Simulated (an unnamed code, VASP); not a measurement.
## Cross-check of PbC2 between VASP and the unnamed code

Wanted: the spread between two codes on one cell, functional and k mesh. The cell is invented: As first built, before any earlier steps moved the atoms: it takes the CaC2 structure with some of its atoms replaced by other elements, volume scaled by an estimate. It may not be a known or stable phase. The cell comes out of the VASP series on this material, whose earlier steps may have relaxed, scaled or displaced it; both programs get it as it stands.

Main program and level: unnamed code; plane waves, with VASP 6.6.1 beside it; band structure at PBE-EpsX.

**1. The starting structure**

Symmetry: I4/mmm, No. 139, tetragonal system. The conventional cell has a = 4.128 Å, b = 4.128 Å, c = 6.755 Å, α = 90.00°, β = 90.00°, γ = 90.00°. Nearest to Pb lie 2 C at 2.74 Å. Nearest to C lie 1 C at 1.27 Å and 1 Pb at 2.74 Å. As first built, before any earlier steps moved the atoms: sites of the CaC2 structure (space group 139) filled with other elements, volume scaled by an estimate. Farther neighbours are not listed.

Structure file:

```cif
data_structure
_symmetry_space_group_name_H-M 'I4/mmm'
_symmetry_Int_Tables_number 139
_cell_length_a 4.1284
_cell_length_b 4.1284
_cell_length_c 6.7546
_cell_angle_alpha 90.000
_cell_angle_beta 90.000
_cell_angle_gamma 90.000
_cell_volume 115.12
loop_
_atom_site_label
_atom_site_type_symbol
_atom_site_symmetry_multiplicity
_atom_site_Wyckoff_symbol
_atom_site_fract_x
_atom_site_fract_y
_atom_site_fract_z
_atom_site_occupancy
Pb1 Pb 2 a 0.00000 0.00000 0.00000 1
C1 C 4 e 0.50000 0.50000 0.09404 1
```

**2. The unnamed code: band structure, PBE-EpsX**

The unnamed code runs on its default PAW (the set named soft_2) files.

The same path points are solved in both programs, so levels can be compared one by one.

Contents of input.yaml:

```yaml
crystal:
  lattice:
    - [-2.0641848795, 2.0641848795, 3.3773085415]
    - [2.0641848795, -2.0641848795, 3.3773085415]
    - [2.0641848795, 2.0641848795, -3.3773085415]
  atoms:
    - { symbol: Pb, position: [0.0, 0.0, 0.0] }
    - { symbol: C, position: [0.5940435273, 0.5940435273, 0.0] }
    - { symbol: C, position: [0.4059564727, 0.4059564727, 0.0] }
hamiltonian:
  xc: { exchange: pbe, correlation: pbe, exx: { coeff: 0.14 } }
  pseudopotentials: { kind: paw }
kpoints:
  mp_grid: { grid: [5, 5, 5] }
  band_path:
    path:
      - [0.0, 0.0, 0.0]
      - [0.0, 0.0, 0.5]
      - [-0.18678, 0.18678, 0.5]
      - [-0.34339, 0.34339, 0.34339]
      - [-0.13736, 0.13736, 0.13736]
      - [0.0, 0.0, 0.0]
      - [0.5, 0.5, -0.5]
      - [0.34339, 0.65661, -0.34339]
      - [0.0, 0.5, 0.0]
      - [0.25, 0.25, 0.25]
      - [0.5, 0.5, -0.18678]
      - [0.5, 0.5, -0.5]
      - [0.25, 0.25, 0.25]
    npoints: 1
scf:
  occupations: { method: gaussian, width: 0.02 }
  n_extra_bands: 7
output:
  forces: true
  stress: true
  eigenvalues: true
```

On the command line:

```console
dft run input.yaml --threads 4 --pin off --max-ram 9216MiB --backend cpu --events-out ev --progress --plain --runs-dir out
```

Numbers of over 12 decimals in the logs are rounded to 6 here.

The program printed:

```text
Warning: output.stress: scf.convergence.dr2_threshold = 1e-7 eV (the SCF's general default) is looser than the 3e-10 eV advised for a printed stress (1e-10 eV for each atom of the cell: 3). What an SCF threshold leaves in a stress goes as its square root, and in the free energy as the threshold itself, and one threshold admits the most on a small cell: [figures from the program's tests cut] Set scf.convergence.dr2_threshold to 3e-10 eV or tighter. The threshold is an SCF's pass mark: one that does not reach it within its budget of iterations ends unconverged, or closes short of it on a stop that the run arms, and scf.convergence.dr2_threshold's page says what that costs each kind of run
Warning: output.stress: scf.exx.energy_threshold = 1e-6 eV is looser than the 3e-8 eV advised for a stress under a hybrid functional (1e-8 eV for each atom of the cell: 3). Every SCF of the exchange loop can meet its threshold on dr2 while the loop round them stops early: no threshold on dr2 bounds what that leaves in the stress. Set scf.exx.energy_threshold to 3e-8 eV or tighter. The threshold is the loop's pass mark: a loop that does not reach it within its budget of cycles ends unconverged, and scf.exx.energy_threshold's page has the law
scf.n_extra_bands = 7 over 11 filled bands (N_el = 22.0): the run solves 18 bands
Engine: dft, x86_64-unknown-linux-gnu
Pseudopotentials: kind: paw
Pseudopotential: Pb, paw, valence charge 14, recommended cutoff 420 eV (normal), Pb.paw
Pseudopotential: C, paw, valence charge 4, recommended cutoff 420 eV (normal), C.paw
Functional definition: unnamed
  parameter a_1 = 0.14
  exchange = (1 - a_1)*pbe_x + a_1*exact_x
  correlation = pbe_c
Crystal: 3 atoms, lattice volume = 57.561 Å³
Basis set: ecut = 420 eV, 1159 PW (Γ), exchange–correlation on 60×60×60 points (8 copies of the dense FFT grid, shifted against one another)
Bands: 18, of which v1, the nominal top of the filled ones, is band 11 counted from 1 (10 counted from 0)
Symmetry: 16 space group operations
Space group: I4/mmm (ITA 139), of the structure as read, at distance tolerance 3.9e-5 Å
k-points: 18 of 125
Non-local potential: Pb, projectors of the file, l = 0: 2, l = 1: 2, l = 2: 2, l = 3: 2
Non-local potential: C, projectors of the file, l = 0: 2, l = 1: 2, l = 2: 1
PAW form: soft (Blöchl's): semilocal exchange-correlation on the pseudo side does not see the compensation charge
PAW frozen core: Pb, regenerated for the run's functional, and the local potential with it (the file was generated under x = pbe(κ = 0.804, μ = 0.219515), c = pbe(β = 0.066725))
PAW frozen core: C, regenerated for the run's functional, and the local potential with it (the file was generated under x = pbe(κ = 0.804, μ = 0.219515), c = pbe(β = 0.066725))
PAW one-centre angular grid: Pb, 590 points (default); XC on 64 Gauss nodes
PAW one-centre angular grid: C, 110 points (default); XC on 64 Gauss nodes
Initial density: superposition of atomic densities (neutral atoms: chi_scale 0, normalization atom), corrected by the library's trained network
Initial wavefunctions: pseudopotential atomic-orbital guess
Functional: x = pbe(κ = 0.804, μ = 0.219515), c = pbe(β = 0.066725), warm-up for x = 0.86 pbe(κ = 0.804, μ = 0.219515) + 0.14 exact, c = pbe(β = 0.066725)
SCF iter   1: F=—  HF=-12404.649941 eV  |F-HF|=—  |Δ(HF+E_count)|=         —  Δρ=3.71e-3  dr2=4.44e-3  ethr=1.77e-3  ⟨swp⟩=11.6  Hψ=1557  notcnv=0
preconditioner: auto → none  [insulator: Δε(μ)=2.169 eV  Ē_g=16.595 eV  σ=0.020 eV  W_gap=1.00  n_scr=14 (ndim 8)  ℏωp=23.0 eV  f_vac=0.007  D(μ)=0.00/eV (n_scr^D=0)]
SCF iter   2: F=—  HF=-12404.651322 eV  |F-HF|=—  |Δ(HF+E_count)|=   1.38e-3  Δρ=1.48e-3  dr2=5.18e-4  ethr=2.02e-5  ⟨swp⟩=4.4  Hψ=849  notcnv=0  defer=15
iter 3 solved again at ethr=3.74e-8 eV; its pass at ethr=2.35e-6 eV (dr2=8.24e-6 eV) is discarded
SCF iter   3: F=-12404.652175 eV  HF=-12404.652137 eV  |F-HF|=3.78e-5  |Δ(HF+E_count)|=   8.16e-4  Δρ=1.99e-4  dr2=8.42e-6  ethr=3.74e-8  ⟨swp⟩=3.7  Hψ=1367  notcnv=0  defer=1
SCF 1 stopped early in 3 iterations: F = -12404.652175 eV  dr2 = 8.42e-6
  greatest PAW one-centre occupation: 0.983 electrons in one spin orbital (limit 2), on the Pb atom at site 0 (counted from 0), in its partial waves of l = 2
Initial density: handed on by an earlier stage of this run
Initial wavefunctions: those handed on with the density
Functional: x = 0.86 pbe(κ = 0.804, μ = 0.219515) + 0.14 exact, c = pbe(β = 0.066725)
Frozen-core exchange: fock
SCF iter   1: F=—  HF=-12404.901435 eV  |F-HF|=—  |Δ(HF+E_count)|=         —  Δρ=3.64e-3  dr2=4.46e-3  ethr=3.83e-7  ⟨swp⟩=8.2  Hψ=1664  notcnv=0
preconditioner: auto → none  [insulator: Δε(μ)=2.988 eV  Ē_g=18.196 eV  σ=0.020 eV  W_gap=1.00  n_scr=14 (ndim 8)  ℏωp=23.0 eV  f_vac=0.009  D(μ)=0.00/eV (n_scr^D=0)]
SCF iter   2: F=—  HF=-12404.900178 eV  |F-HF|=—  |Δ(HF+E_count)|=   1.26e-3  Δρ=1.40e-3  dr2=7.47e-4  ethr=3.83e-7  ⟨swp⟩=4.0  Hψ=910  notcnv=0
SCF iter   3: F=—  HF=-12404.901846 eV  |F-HF|=—  |Δ(HF+E_count)|=   1.67e-3  Δρ=4.92e-4  dr2=8.78e-5  ethr=3.83e-7  ⟨swp⟩=4.1  Hψ=799  notcnv=0
SCF iter   4: F=—  HF=-12404.901826 eV  |F-HF|=—  |Δ(HF+E_count)|=   2.09e-5  Δρ=8.37e-5  dr2=4.62e-6  ethr=3.65e-7  ⟨swp⟩=2.2  Hψ=533  notcnv=0  defer=2
SCF iter   5: F=—  HF=-12404.901838 eV  |F-HF|=—  |Δ(HF+E_count)|=   1.29e-5  Δρ=5.49e-5  dr2=1.37e-6  ethr=1.40e-8  ⟨swp⟩=4.1  Hψ=767  notcnv=0
SCF iter   6: F=-12404.901838 eV  HF=-12404.901838 eV  |F-HF|=2.19e-8  |Δ(HF+E_count)|=   1.90e-7  Δρ=7.59e-6  dr2=1.03e-7  ethr=5.82e-9  ⟨swp⟩=3.1  Hψ=617  notcnv=0
SCF 2 stopped early in 6 iterations: F = -12404.901838 eV  dr2 = 1.03e-7
  Residual-converged pass: ⟨swp⟩=4.0  Hψ=759  notcnv=0  max |occ|·‖R‖ = 6.6e-6 eV (tolerance 6.7e-6 eV)  dr2=1.04e-7  dr2_onsite=2.96e-9  max |Δocc| = 0.0e0
hybrid outer 1: dexx = +1.887e-3 eV, tail = 1.69e-6 eV
Frozen-core exchange: fock
SCF iter   1: F=—  HF=-12404.901839 eV  |F-HF|=—  |Δ(HF+E_count)|=         —  Δρ=1.43e-5  dr2=1.04e-7  ethr=3.84e-8  ⟨swp⟩=5.6  Hψ=932  notcnv=0
preconditioner: auto → none  [insulator: Δε(μ)=2.996 eV  Ē_g=18.183 eV  σ=0.020 eV  W_gap=1.00  n_scr=14 (ndim 8)  ℏωp=23.0 eV  f_vac=0.010  D(μ)=0.00/eV (n_scr^D=0)]
SCF iter   2: F=—  HF=-12404.901839 eV  |F-HF|=—  |Δ(HF+E_count)|=   1.45e-8  Δρ=4.64e-6  dr2=6.27e-9  ethr=3.36e-10  ⟨swp⟩=3.2  Hψ=689  notcnv=0
SCF iter   3: F=-12404.901839 eV  HF=-12404.901839 eV  |F-HF|=3.46e-10  |Δ(HF+E_count)|=   1.24e-8  Δρ=1.56e-6  dr2=1.05e-9  ethr=2.01e-11  ⟨swp⟩=4.2  Hψ=779  notcnv=0  defer=1
SCF 3 converged in 3 iterations: F = -12404.901839 eV  dr2 = 1.05e-9
  Residual-converged pass: ⟨swp⟩=3.3  Hψ=668  notcnv=0  max |occ|·‖R‖ = 5.4e-7 eV (tolerance 5.4e-7 eV)  dr2=1.05e-9  dr2_onsite=1.47e-10  max |Δocc| = 0.0e0
hybrid outer 2: dexx = +1.491e-8 eV, tail = 2.59e-9 eV, Δε = 8.67e-4 eV (about 3.80e-5 eV left of the loop's levels), ΔF = 4.77e-4 eV/Å (tail 1.52e-4)
NSCF: frozen V_eff on 13 k-points
hybrid SCF converged: 2 outer / 9 inner (+3 warm-up), last move |dexx| = 1.49e-8 eV, tail = 2.59e-9 eV
Stability not checked: this state was not tested for a lower state beside it, because the functional holds exact exchange (a hybrid, or Hartree-Fock), whose exchange loop this test does not read (fock_operator; see scf.lower_state_search)
Free energy (F): -12404.901839 eV
Frozen-core exchange: fock
Harris-Foulkes:  -12404.901839 eV  (|F-HF|=3.46e-10)
Internal energy: -12404.901839 eV  (E = F + TS)
E sigma→0 (E₀):  -12404.901839 eV
Fermi energy:    7.238786 eV
--- Per-component energies (eV) ---
  E_band       = -110.456814
  E_kinetic    = 454.714684
  E_local      = -1394.779072  (includes V_loc(G=0)·N_el)
  E_nonlocal   = 405.739672
  E_hartree    = 518.231643
  E_xc         = -273.943578
  E_vxc        = -216.113777  (∫ρ·V_xc dr)
  E_exx        = -31.930019  (= α·E_x^exact, valence–valence)
  E_paw        = -10608.657861  (= ΣΔE_a)
  E_vpaw       = -332.622190  (= ΣTr[D̂ρ^β])
  E_aug_tail   = 0.000055  (compensation charges beyond the density's cutoff)
  E_ewald      = -1474.466534
  E_core_change = 0.189172  (= ΣΔE_core)
  E_smearing   = -0.000000  (= −TS)
  E_closure    = -0.000000  (closes the sum)
  Σ components = -12404.901839   (vs F -12404.901839, Δ=-1.82e-12)
--- Forces (eV/Å), atoms counted from 1 ---
  atom   1  Pb     0.00000000     0.00000000     0.00000000
  atom   2  C      0.00000000     0.00000000    -0.60651273
  atom   3  C      0.00000000    -0.00000000     0.60651273
  max |Σ_I F_I| component: 1.11e-16 eV/Å
--- Stress (GPa, compression-positive) ---
       -0.383298       0.000000       0.000000
        0.000000      -0.383298      -0.000000
        0.000000      -0.000000      -2.624863
  P = ⅓ Tr σ = -1.1305 GPa (-11.305 kbar)
--- Band table (eV; the first three rows and the last of 18) ---
  k-point 0: bands = [... 7 lower, 1.7914, 3.3955, 3.3955, 5.7339, 10.6039, 10.7836, 10.7836, 12.3633, ... 3 higher]
  k-point 1: bands = [... 7 lower, 1.4426, 3.0288, 3.9886, 5.6704, 9.8448, 9.8684, 9.9642, 11.6573, ... 3 higher]
  k-point 2: bands = [... 7 lower, 0.8735, 1.8950, 2.4290, 5.2434, 9.0923, 11.0333, 11.2605, 11.6481, ... 3 higher]
  k-point 17: bands = [... 7 lower, -0.5329, 2.8269, 3.1745, 4.9258, 10.9578, 11.0049, 11.8727, 12.7390, ... 3 higher]
```

Elapsed: 32 s, on 4 threads of Intel Xeon Platinum 8375C at 2.90GHz (Ice Lake), shared host; peak memory 1.2 GiB; 1.9 min of CPU time.

In the SCF lines HF is the Harris–Foulkes energy and dr2 the Hartree energy of the density residual, in eV; the loop may stop once dr2 is under the threshold and the program's other checks hold. Hψ counts applications of the Hamiltonian.

**3. VASP: band structure, PBE-EpsX**

The same cell, functional, mesh and smearing now go to VASP, with its own data sets and cutoff.

Lines of VASP's logs that name or quote its potential files are left out.

Contents of INCAR:

```
SYSTEM = PbC2
PREC = Accurate
ENCUT = 520
EDIFF = 1E-06
NELM = 100
ISMEAR = 0
SIGMA = 0.02
LREAL = .FALSE.
ALGO = Normal
LHFCALC = .TRUE.
AEXX = 0.14
GGA = PE
LASPH = .TRUE.
PRECFOCK = Fast
HFRCUT = -1
LORBIT = 11
LWAVE = .FALSE.
LCHARG = .FALSE.
KPAR = 4
```

Contents of POSCAR:

```
PbC2
1.0
   -2.0641848795      2.0641848795      3.3773085415
    2.0641848795     -2.0641848795      3.3773085415
    2.0641848795      2.0641848795     -3.3773085415
Pb C
1 2
Direct
    0.0000000000      0.0000000000      0.0000000000
    0.5940435273      0.5940435273      0.0000000000
    0.4059564727      0.4059564727      0.0000000000
```

Contents of KPOINTS:

```
Automatic mesh
0
Gamma
5 5 5
0 0 0
```

Contents of KPOINTS_OPT:

```
Line mode
6
Line-mode
Reciprocal
  0.00000000   0.00000000   0.00000000 GAMMA
  0.00000000   0.00000000   0.50000000 X

  0.00000000   0.00000000   0.50000000 X
 -0.18677800   0.18677800   0.50000000 Y

 -0.18677800   0.18677800   0.50000000 Y
 -0.34338900   0.34338900   0.34338900 S

 -0.34338900   0.34338900   0.34338900 S
  0.00000000   0.00000000   0.00000000 GAMMA

  0.00000000   0.00000000   0.00000000 GAMMA
  0.50000000   0.50000000  -0.50000000 Z

  0.50000000   0.50000000  -0.50000000 Z
  0.34338900   0.65661100  -0.34338900 S1

  0.34338900   0.65661100  -0.34338900 S1
  0.00000000   0.50000000   0.00000000 N

  0.00000000   0.50000000   0.00000000 N
  0.25000000   0.25000000   0.25000000 P

  0.25000000   0.25000000   0.25000000 P
  0.50000000   0.50000000  -0.18677800 Y1

  0.50000000   0.50000000  -0.18677800 Y1
  0.50000000   0.50000000  -0.50000000 Z

  0.00000000   0.00000000   0.50000000 X
  0.25000000   0.25000000   0.25000000 P
```

The projector-augmented-wave data sets are Pb_d and C (PBE family, release 64).

On the command line:

```console
mpirun -np 4 vasp_std
```

The program printed:

```text
[banner, memory and clock lines left out]
running    4 mpi-ranks, on    1 nodes
 distrk:  each k-point on    1 cores,    4 groups
 distr:  one band on    1 cores,    1 groups

 POSCAR found type information on POSCAR PbC
 POSCAR found :  2 types and       3 ions
 LDA part: xc-table for (Slater+PW92), standard interpolation
 found WAVECAR, reading the header
 POSCAR, INCAR and KPOINTS ok, starting setup
 FFT: planning ... GRIDC
 FFT: planning ... GRID_SOFT
 FFT: planning ... GRID
 HFRCUT set to (new)   11.976128
 reading WAVECAR
 the WAVECAR file was read successfully
 initial charge from wavefunction
 entering main loop
       N       E                     dE             d eps       ncg     rms          rms(c)
DAV:   1    -0.209138304195E+02   -0.20914E+02   -0.22902E-01   666   0.522E+00    0.390E-01
DAV:   2    -0.209159185554E+02   -0.20881E-02   -0.14118E-02   764   0.869E-01    0.235E-01
DAV:   3    -0.209157663559E+02    0.15220E-03   -0.57941E-04   866   0.267E-01    0.134E-01
DAV:   4    -0.209156975375E+02    0.68818E-04   -0.83025E-05   815   0.992E-02    0.767E-02
DAV:   5    -0.209156805580E+02    0.16980E-04   -0.20705E-05   715   0.478E-02    0.437E-02
DAV:   6    -0.209156759477E+02    0.46103E-05   -0.37078E-06   687   0.231E-02    0.249E-02
DAV:   7    -0.209156749919E+02    0.95586E-06   -0.10990E-06   361   0.128E-02
   1 F= -.20915675E+02 E0= -.20915675E+02  d E =-.142853E-18
 Start KPOINTS_OPT (optional k-point list driver)
k-point batch [1-18\66]
       N       E                     dE             ncg
DAV:   1     0.646309683618E+03   -0.10326E+05      548
DAV:   2    -0.272558817780E+04   -0.33719E+04      631
DAV:   3    -0.303826889331E+04   -0.31268E+03      666
DAV:   4    -0.305060423408E+04   -0.12335E+02      713
DAV:   5    -0.305089901699E+04   -0.29478E+00      795
DAV:   6    -0.305091353428E+04   -0.14517E-01      884
DAV:   7    -0.305091369548E+04   -0.16120E-03      780
DAV:   8    -0.305091369712E+04   -0.16365E-05      623
DAV:   9    -0.305091369737E+04   -0.25079E-06      606
[...]
k-point batch [55-66\66]
       N       E                     dE             ncg
DAV:   1     0.491228838613E+04   -0.83072E+04      360
DAV:   2     0.268292297373E+04   -0.22294E+04      423
DAV:   3     0.247470786023E+04   -0.20822E+03      409
DAV:   4     0.246543550272E+04   -0.92724E+01      481
DAV:   5     0.246517268031E+04   -0.26282E+00      584
DAV:   6     0.246516655236E+04   -0.61279E-02      568
DAV:   7     0.246516648500E+04   -0.67355E-04      584
DAV:   8     0.246516648424E+04   -0.76635E-06      432
```

(Continued in part 2 of 2.)

[Lines on the potential files, build, host, timing and source positions are cut from VASP's logs without a mark.]

[Logs are printed without paths, hosts, clocks, repeated set-up lines and the standing remarks that a program may print on its own settings, such as how far it seeks lower states.]

[Hosts, paths, dates, database ids (printed as entryN), source tags and the programs' standing remarks are cut or masked in the printed files.]
